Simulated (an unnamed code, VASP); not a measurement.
## YSb in two plane-wave programs

Wanted: the spread between two codes on one cell, functional and k mesh. The cell is taken from a series of VASP runs on this material, whose earlier steps may have relaxed, scaled or displaced it; both programs get it as it stands.

Calculated with the unnamed code; plane waves, with VASP 6.6.1 beside it; relaxation of cell and atoms at LDA.

### 1. Starting point

It takes space group Fm-3m (No. 225, cubic). Conventional cell: a = 6.063 Å, b = 6.063 Å, c = 6.063 Å, α = 90.00°, β = 90.00°, γ = 90.00°. Nearest to Sb lie 6 Y at 3.03 Å. Nearest to Y lie 6 Sb at 3.03 Å. Farther neighbours are not listed.

Coordinates:

```cif
data_structure
_symmetry_space_group_name_H-M 'Fm-3m'
_symmetry_Int_Tables_number 225
_cell_length_a 6.0631
_cell_length_b 6.0631
_cell_length_c 6.0631
_cell_angle_alpha 90.000
_cell_angle_beta 90.000
_cell_angle_gamma 90.000
_cell_volume 222.89
loop_
_atom_site_label
_atom_site_type_symbol
_atom_site_symmetry_multiplicity
_atom_site_Wyckoff_symbol
_atom_site_fract_x
_atom_site_fract_y
_atom_site_fract_z
_atom_site_occupancy
Sb1 Sb 4 a 0.00000 0.00000 0.00000 1
Y1 Y 4 b 0.50000 0.00000 0.00000 1
```

### 2. VASP: relaxation of cell and atoms, LDA

The relaxed volume is the usual yardstick between codes: its relative difference is about their pressure difference at one cell divided by the bulk modulus.

Lines of VASP's logs that name or quote its potential files are left out.

Input file INCAR:

```
SYSTEM = YSb
PREC = Accurate
ENCUT = 450
EDIFF = 1E-06
NELM = 100
ISMEAR = 0
SIGMA = 0.03
LREAL = .FALSE.
ALGO = Normal
GGA = CA
LORBIT = 11
LWAVE = .FALSE.
LCHARG = .FALSE.
KPAR = 2
IBRION = 2
NSW = 50
ISIF = 3
EDIFFG = -0.01
```

Input file POSCAR:

```
YSb
1.0
    0.0000000000      3.0315607745      3.0315607745
    3.0315607745      0.0000000000      3.0315607745
    3.0315607745      3.0315607745      0.0000000000
Sb Y
1 1
Direct
    0.0000000000      0.0000000000      0.0000000000
    0.5000000000      0.5000000000      0.5000000000
```

Input file KPOINTS:

```
Automatic mesh
0
Gamma
6 6 6
0 0 0
```

PAW data sets: Sb and Y_sv (LDA family, release 64).

On the command line:

```console
$ mpirun -np 2 vasp_std
```

Numbers of over 12 decimals in the logs are rounded to 6 here.

The program printed:

```text
[banner, memory and clock lines left out]
running    2 mpi-ranks, on    1 nodes
 distrk:  each k-point on    1 cores,    2 groups
 distr:  one band on    1 cores,    1 groups

 POSCAR found type information on POSCAR SbY
 POSCAR found :  2 types and       2 ions
 LDA part: xc-table for (Slater(with rela. corr.)+CA(PZ))
 , standard interpolation
 POSCAR, INCAR and KPOINTS ok, starting setup
 FFT: planning ... GRIDC
 FFT: planning ... GRID_SOFT
 FFT: planning ... GRID
 WAVECAR not read
 entering main loop
       N       E                     dE             d eps       ncg     rms          rms(c)
DAV:   1     0.478166306854E+02    0.47817E+02   -0.66014E+03   384   0.103E+03
DAV:   2    -0.111544588393E+02   -0.58971E+02   -0.55960E+02   512   0.220E+02
DAV:   3    -0.149084863587E+02   -0.37540E+01   -0.37186E+01   644   0.415E+01
DAV:   4    -0.150025442423E+02   -0.94058E-01   -0.93977E-01   540   0.610E+00
DAV:   5    -0.150046350309E+02   -0.20908E-02   -0.20906E-02   532   0.828E-01    0.279E+01
DAV:   6    -0.142993276008E+02    0.70531E+00   -0.13836E+00   436   0.666E+00    0.196E+01
DAV:   7    -0.142632096607E+02    0.36118E-01   -0.99264E-01   496   0.557E+00    0.318E+00
DAV:   8    -0.142264189641E+02    0.36791E-01   -0.37475E-01   448   0.378E+00    0.647E-01
DAV:   9    -0.142225916849E+02    0.38273E-02   -0.23525E-02   472   0.103E+00    0.291E-01
DAV:  10    -0.142225900792E+02    0.16056E-05   -0.73084E-04   496   0.235E-01    0.214E-01
DAV:  11    -0.142225700249E+02    0.20054E-04   -0.14240E-04   500   0.120E-01    0.735E-02
DAV:  12    -0.142225714973E+02   -0.14724E-05   -0.79683E-06   484   0.283E-02    0.820E-03
DAV:  13    -0.142225713627E+02    0.13463E-06   -0.33101E-06   504   0.877E-03
   1 F= -.14222571E+02 E0= -.14222091E+02  d E =-.142226E+02
 curvature:   0.00 expect dE= 0.000E+00 dE for cont linesearch  0.000E+00
 trial: gam= 0.00000 g(F)=  0.136E-60 g(S)=  0.144E-04 ort = 0.000E+00 (trialstep = 0.100E+01)
 search vector abs. value=  0.144E-04
 reached required accuracy - stopping structural energy minimisation
```

Hardware: 2 MPI ranks of Intel Xeon 6975P-C (Granite Rapids), shared host.

Parts of OUTCAR (step 2):

```text
ion  position               nearest neighbor table
   1  0.000  0.000  0.000-   2 3.03   2 3.03   2 3.03   2 3.03   2 3.03   2 3.03
   2  0.500  0.500  0.500-   1 3.03   1 3.03   1 3.03   1 3.03   1 3.03   1 3.03

  LATTYP: Found a face centered cubic cell.
 ALAT       =     6.0631215490

 Subroutine GETGRP returns: Found 48 space group operations
 (whereof 48 operations were pure point group operations)

The static configuration has the point symmetry O_h .

 Found     16 irreducible k-points:

   k-points           NKPTS =     16   k-points in BZ     NKDIM =     16   number of bands    NBANDS=     12

   dimension x,y,z NGX =    30 NGY =   30 NGZ =   30
   dimension x,y,z NGXF=    60 NGYF=   60 NGZF=   60

   ENCUT  =  450.0 eV  33.07 Ry    5.75 a.u.   7.42  7.42  7.42*2*pi/ulx,y,z

   NELECT =      16.0000    total number of electrons

 k-points in reciprocal lattice and weights: Automatic mesh
   0.00000000  0.00000000  0.00000000       0.005
   0.16666667  0.00000000  0.00000000       0.037
   0.33333333  0.00000000  0.00000000       0.037
   0.50000000  0.00000000  0.00000000       0.019
   0.16666667  0.16666667  0.00000000       0.028
   0.33333333  0.16666667  0.00000000       0.111
   0.50000000  0.16666667  0.00000000       0.111
  -0.33333333  0.16666667  0.00000000       0.111
  -0.16666667  0.16666667  0.00000000       0.056
[...]
-0.33333333  0.33333333  0.16666667       0.111
  -0.33333333  0.50000000  0.16666667       0.056

 average (electrostatic) potential at core
       1 -86.9954       2 -35.0696

 E-fermi :   5.2479

 k-point     1 :       0.0000    0.0000    0.0000
  band No.  band energies     occupation
      1     -36.9342      2.00000
      2     -17.0436      2.00000
      3     -17.0436      2.00000
      4     -17.0436      2.00000
      5      -4.6237      2.00000
      6       6.3321      0.00000
      7       6.3321      0.00000
      8       6.3321      0.00000
      9       6.5208      0.00000
     10       6.5208      0.00000
    ...

 k-point     2 :       0.1667    0.0000    0.0000
  band No.  band energies     occupation
    ...
      4     -17.0448      2.00000
      5      -4.3080      2.00000
      6       4.2427      2.00000
      7       4.9878      2.00000
      8       4.9878      2.00000
      9       6.9444      0.00000
     10       6.9444      0.00000
     11       7.1758      0.00000
     12       8.9582      0.00000

 k-point     3 :       0.3333    0.0000    0.0000
  band No.  band energies     occupation
    ...
      4     -17.0471      2.00000
      5      -3.5240      2.00000
      6       2.0924      2.00000
      7       3.9486      2.00000
      8       3.9486      2.00000
      9       7.6681      0.00000
     10       7.7952      0.00000
     11       7.7952      0.00000
     12      10.8103      0.00000

  Total       -0.0141077     -0.0141077     -0.0141077     -0.0000000      0.0000000      0.0000000
  in kB       -0.4056376     -0.4056376     -0.4056376     -0.0000000      0.0000000      0.0000000
  external PRESSURE =      -0.4056376 kB  Pullay stress =       0.0000000 kB

  energy-cutoff  :      450.00
  volume of cell :       55.72
      direct lattice vectors                 reciprocal lattice vectors
     0.000000000  3.031560774  3.031560774    -0.164931544  0.164931544  0.164931544
     3.031560774  0.000000000  3.031560774     0.164931544 -0.164931544  0.164931544
     3.031560774  3.031560774  0.000000000     0.164931544  0.164931544 -0.164931544

 POSITION                                       TOTAL-FORCE (eV/Angst)
 -----------------------------------------------------------------------------------
      0.00000      0.00000      0.00000        -0.000000      0.000000     -0.000000
      3.03156      3.03156      3.03156         0.000000     -0.000000      0.000000
 -----------------------------------------------------------------------------------
    total drift:                                0.000000     -0.000000      0.000000

  FREE ENERGIE OF THE ION-ELECTRON SYSTEM (eV)
  ---------------------------------------------------
  free  energy   TOTEN  =       -14.2225713627 eV

  energy  without entropy=      -14.2216103861  energy(sigma->0) =      -14.22209087

 reached required accuracy - stopping structural energy minimisation

 total charge
# of ion       s       p       d       f       tot
--------------------------------------------------
    1        1.126   1.481   0.017   0.000   2.625
    2        2.176   6.342   1.027   0.030   9.576
--------------------------------------------------
tot          3.303   7.824   1.044   0.030  12.201

[... 3 further parts left out ...]
```

The run keeps the 48 symmetry operations of its start, so it cannot find a distortion of lower symmetry.

### 3. The unnamed code: relaxation of cell and atoms, LDA

The unnamed code runs on its default PAW (the set named soft_2) files.

The same cell, functional (in two slightly different forms), mesh and smearing now go to the unnamed code, which takes its cutoff from its data sets.

Input file input.yaml:

```yaml
crystal:
  lattice:
    - [0.0, 3.0315607745, 3.0315607745]
    - [3.0315607745, 0.0, 3.0315607745]
    - [3.0315607745, 3.0315607745, 0.0]
  atoms:
    - { symbol: Sb, position: [0.0, 0.0, 0.0] }
    - { symbol: "Y", position: [0.5, 0.5, 0.5] }
hamiltonian:
  xc: lda
  pseudopotentials: { kind: paw }
kpoints:
  mp_grid: { grid: [6, 6, 6] }
scf:
  occupations: { method: gaussian, width: 0.03 }
relax:
  f_tol: 0.01
  max_steps: 60
  cell: { stress_tol: 0.05 }
output:
  forces: true
  stress: true
  write_density: true
  write_potential: true
  elf: true
  volumetric_format: npy
```

On the command line:

```console
$ dft run input.yaml --threads 4 --pin off --max-ram 9216MiB --backend cpu --events-out ev --progress --plain --runs-dir out
```

The program printed:

```text
Engine: dft, x86_64-unknown-linux-gnu
Pseudopotentials: kind: paw
Pseudopotential: Sb, paw, valence charge 15, recommended cutoff 420 eV (normal), Sb.paw
Pseudopotential: Y, paw, valence charge 11, recommended cutoff 420 eV (normal), Y.paw
Functional definition: SPW92
  exchange = slater_x
  correlation = pw_c
Crystal: 2 atoms, lattice volume = 55.722 Å³
Basis set: ecut = 420 eV, 1067 PW (Γ)
Bands: 17, of which v1, the nominal top of the filled ones, is band 13 counted from 1 (12 counted from 0)
Symmetry: 48 space group operations
Space group: Fm-3m (ITA 225), of the structure as read, at distance tolerance 3.8e-5 Å
k-points: 16 of 216
Non-local potential: Sb, projectors of the file, l = 0: 2, l = 1: 2, l = 2: 2, l = 3: 2
Non-local potential: Y, projectors of the file, l = 0: 3, l = 1: 2, l = 2: 2, l = 3: 1
PAW form: soft (Blöchl's): semilocal exchange-correlation on the pseudo side does not see the compensation charge
PAW frozen core: Sb, regenerated for the run's functional, and the local potential with it (the file was generated under x = pbe(κ = 0.804, μ = 0.219515), c = pbe(β = 0.066725))
PAW frozen core: Y, regenerated for the run's functional, and the local potential with it (the file was generated under x = pbe(κ = 0.804, μ = 0.219515), c = pbe(β = 0.066725))
PAW one-centre angular grid: Sb, 590 points (default); XC on 64 Gauss nodes
PAW one-centre angular grid: Y, 590 points (default); XC on 64 Gauss nodes
Initial density: superposition of atomic densities (neutral atoms: chi_scale 0, normalization atom), corrected by the library's trained network
Initial wavefunctions: pseudopotential atomic-orbital guess
Functional: x = slater, c = lda
SCF iter   1: F=—  HF=-10083.859683 eV  |F-HF|=—  |Δ(HF+E_count)|=         —  Δρ=5.78e-3  dr2=7.06e-3  ethr=1.77e-3  ⟨swp⟩=6.0  Hψ=1418  notcnv=0
preconditioner: auto → none  [insulator: Δε(μ)=0.770 eV  Ē_g=6.654 eV  σ=0.030 eV  W_gap=0.61  n_scr=14 (ndim 8)  ℏωp=14.1 eV  f_vac=0.000  D(μ)=2.78/eV (n_scr^D=26)  ε∞_Penn≈5.5]
SCF iter   2: F=—  HF=-10083.856639 eV  |F-HF|=—  |Δ(HF+E_count)|=   3.04e-3  Δρ=2.58e-3  dr2=1.23e-3  ethr=2.72e-5  ⟨swp⟩=1.9  Hψ=467  notcnv=0
SCF iter   3: F=—  HF=-10083.856395 eV  |F-HF|=—  |Δ(HF+E_count)|=   2.44e-4  Δρ=2.43e-4  dr2=2.43e-5  ethr=4.74e-6  ⟨swp⟩=2.1  Hψ=430  notcnv=0
SCF iter   4: F=—  HF=-10083.856384 eV  |F-HF|=—  |Δ(HF+E_count)|=   1.15e-5  Δρ=1.04e-4  dr2=5.87e-6  ethr=9.34e-8  ⟨swp⟩=2.0  Hψ=461  notcnv=0
SCF iter   5: F=—  HF=-10083.856382 eV  |F-HF|=—  |Δ(HF+E_count)|=   1.78e-6  Δρ=4.60e-5  dr2=1.15e-6  ethr=2.26e-8  ⟨swp⟩=2.9  Hψ=441  notcnv=0
SCF iter   6: F=—  HF=-10083.856382 eV  |F-HF|=—  |Δ(HF+E_count)|=   4.30e-7  Δρ=1.66e-5  dr2=1.41e-7  ethr=4.44e-9  ⟨swp⟩=2.1  Hψ=449  notcnv=0
SCF iter   7: F=-10083.856382 eV  HF=-10083.856382 eV  |F-HF|=7.75e-10  |Δ(HF+E_count)|=   6.79e-8  Δρ=1.45e-6  dr2=8.00e-10  ethr=3.85e-10  ⟨swp⟩=8.0  Hψ=1591  notcnv=0
SCF 1 converged in 7 iterations: F = -10083.856382 eV  dr2 = 8.00e-10
  greatest PAW one-centre occupation: 0.998 electrons in one spin orbital (limit 2), on the Sb atom at site 0 (counted from 0), in its partial waves of l = 2
relax step   1: F+E_penalty+E_count = -10083.85638160 eV  Δ(F+E_penalty+E_count) = +0.000e0 eV  max|allowed force component| = 1.315e-29 eV/Å  Δτ_max = 0.0000 Å  P = -0.168 GPa  Ω = 55.722 Å³  (7 SCF iters, dr2 threshold 1.00e-7 eV, accepted)
[...]
relax step   2: F+E_penalty+E_count = -10083.85642645 eV  Δ(F+E_penalty+E_count) = -4.485e-5 eV  max|allowed force component| = 8.086e-30 eV/Å  Δτ_max = 0.0000 Å  P = +0.155 GPa  Ω = 55.459 Å³  energy of the carried Pulay correction = +3.147e-5 eV  (4 SCF iters, dr2 threshold 7.09e-8 eV, accepted)
[...]
relax step   3: F+E_penalty+E_count = -10083.85647112 eV  Δ(F+E_penalty+E_count) = -4.466e-5 eV  max|allowed force component| = 7.248e-30 eV/Å  Δτ_max = 0.0000 Å  P = -0.001 GPa  Ω = 55.585 Å³  energy of the carried Pulay correction = +1.643e-5 eV  (4 SCF iters, dr2 threshold 5.97e-8 eV, accepted)
[...]
relax step   4: F+E_penalty+E_count = -10083.85645538 eV  Δ(F+E_penalty+E_count) = +1.574e-5 eV  max|allowed force component| = 5.423e-30 eV/Å  Δτ_max = 0.0000 Å  P = -0.001 GPa  Ω = 55.585 Å³  stress off target by 1.30e-3 GPa  SCF on the basis re-selected at this cell (its energy is not comparable with the rows above)  (5 SCF iters)
basis re-selected at this cell: Δ(F+E_penalty+E_count) = +1.574e-5 eV, ΔP = +0.000 GPa vs the last step (what re-selecting the basis moved, of the pressure what is left beyond the Pulay correction that the steps carried, after the strain that the cell walked since its last selection, with what the two solves' SCF thresholds leave and, on support functions, any second-order correction that the steps lacked; it is no m [...]
SCF converged after 5 iterations
Free energy (F): -10083.856455 eV
Harris-Foulkes:  -10083.856455 eV  (|F-HF|=9.09e-12)
Internal energy: -10083.855421 eV  (E = F + TS)
E sigma→0 (E₀):  -10083.855938 eV
Entropy (-TS):   -0.001034 eV (-0.517 meV/atom)
Fermi energy:    10.341886 eV
--- Per-component energies (eV) ---
  E_band       = -255.246088
  E_kinetic    = 517.276107
  E_local      = -2152.545153  (includes V_loc(G=0)·N_el)
  E_nonlocal   = 421.381291
  E_hartree    = 906.098417
  E_xc         = -311.487432
  E_vxc        = -298.421587  (∫ρ·V_xc dr)
  E_paw        = -7152.764027  (= ΣΔE_a)
  E_vpaw       = -555.133577  (= ΣTr[D̂ρ^β])
  E_aug_tail   = -0.000001  (compensation charges beyond the density's cutoff)
  E_ewald      = -2312.703033
  E_core_change = 0.888409  (= ΣΔE_core)
  E_smearing   = -0.001034  (= −TS)
  E_closure    = 0.000000  (closes the sum)
  Σ components = -10083.856455   (vs F -10083.856455, Δ=0.00e0)
--- Forces (eV/Å), atoms counted from 1 ---
  atom   1  Sb    -0.00000000    -0.00000000    -0.00000000
  atom   2  Y      0.00000000     0.00000000    -0.00000000
  max |Σ_I F_I| component: 1.02e-29 eV/Å
--- Stress (GPa, compression-positive) ---
       -0.001299      -0.000000      -0.000000
       -0.000000      -0.001299      -0.000000
       -0.000000      -0.000000      -0.001299
  P = ⅓ Tr σ = -0.0013 GPa (-0.013 kbar)
--- Band table (eV; the first three rows and the last of 16) ---
  k-point 0: bands = [... 9 lower, 0.4287, 11.4163, 11.4163, 11.4163, 11.6326, 11.6326, 11.6326, 12.3562]
  k-point 1: bands = [... 9 lower, 0.7419, 9.3315, 10.0823, 10.0823, 12.0574, 12.0574, 12.2789, 14.0687]
  k-point 2: bands = [... 9 lower, 1.5183, 7.1832, 9.0435, 9.0435, 12.7743, 12.9124, 12.9124, 15.9231]
  k-point 15: bands = [... 9 lower, 1.8387, 7.8281, 8.5337, 8.5759, 11.9576, 13.5229, 13.7721, 14.3010]
--- Relaxed structure (3 steps of the walk, 3 accepted, 1 SCFs on fresh bases) ---
  F+E_penalty+E_count = -10083.85645538 eV   max|allowed force component| = 5.423e-30 eV/Å   (the final SCF, on the basis selected at the relaxed cell)
  cell:  # Å, volume = 55.5849 Å³
    - [0, 3.029068, 3.029068]
    - [3.029068, 0, 3.029068]
    - [3.029068, 3.029068, 0]
  atoms:
    - { symbol: Sb, position: [0, 0, 0] }
    - { symbol: Y, position: [0.5, 0.5, 0.5] }
```

It took 2.8 s on 4 threads of Intel Xeon Platinum 8488C (Sapphire Rapids), shared host; peak memory 0.39 GiB; 5.2 s of CPU time.

### 4. Side by side

Known differences besides the potentials themselves: the two LDA forms differ slightly; both relaxations stop at a tolerance, which leaves soft axes loose, and VASP keeps its plane-wave basis; the data sets hold 26 valence electrons in the unnamed code (default PAW (the set named soft_2) files) and 16 in VASP; the cutoff is 420 eV in the unnamed code and 450 eV in VASP; VASP's log shows a relativistic correction to its local exchange, the unnamed code's none; the unnamed code adds a Pulay correction to the stress that steers its cell, VASP none. Total energies have different zeros and are not compared.

The two programs side by side:

```csv
quantity,unnamed code,VASP,difference
volume (Å³),55.58,55.72,-0.25 %
"edge a after relaxation, in the typed setting (Å)",4.284,4.287,-0.08 %
```

The walks stopped with 0.00 GPa left in the unnamed code and -0.04 GPa in VASP; each walk ends within a tolerance, so the volume difference is uncertain by about these residues over the bulk modulus, most in soft cells.

### 5. Outcome

- difference in volume (relaxation of cell and atoms, LDA): -0.25 %

**Reading.** The difference in volume is -0.25 % (relaxation of cell and atoms, LDA), within the 1.2 % picked in this series as the mark of a large difference, as far as the stopping tolerances let one tell. 1 further run of this series is not shown here. How closely two codes agree says nothing of how well the functional describes the real material.

[Lines on the potential files, build, host, timing and source positions are cut from VASP's logs without a mark.]

[Logs are printed without paths, hosts, clocks, repeated set-up lines and the standing remarks that a program may print on its own settings, such as how far it seeks lower states.]

[Hosts, paths, dates, database ids (printed as entryN), source tags and the programs' standing remarks are cut or masked in the printed files.]
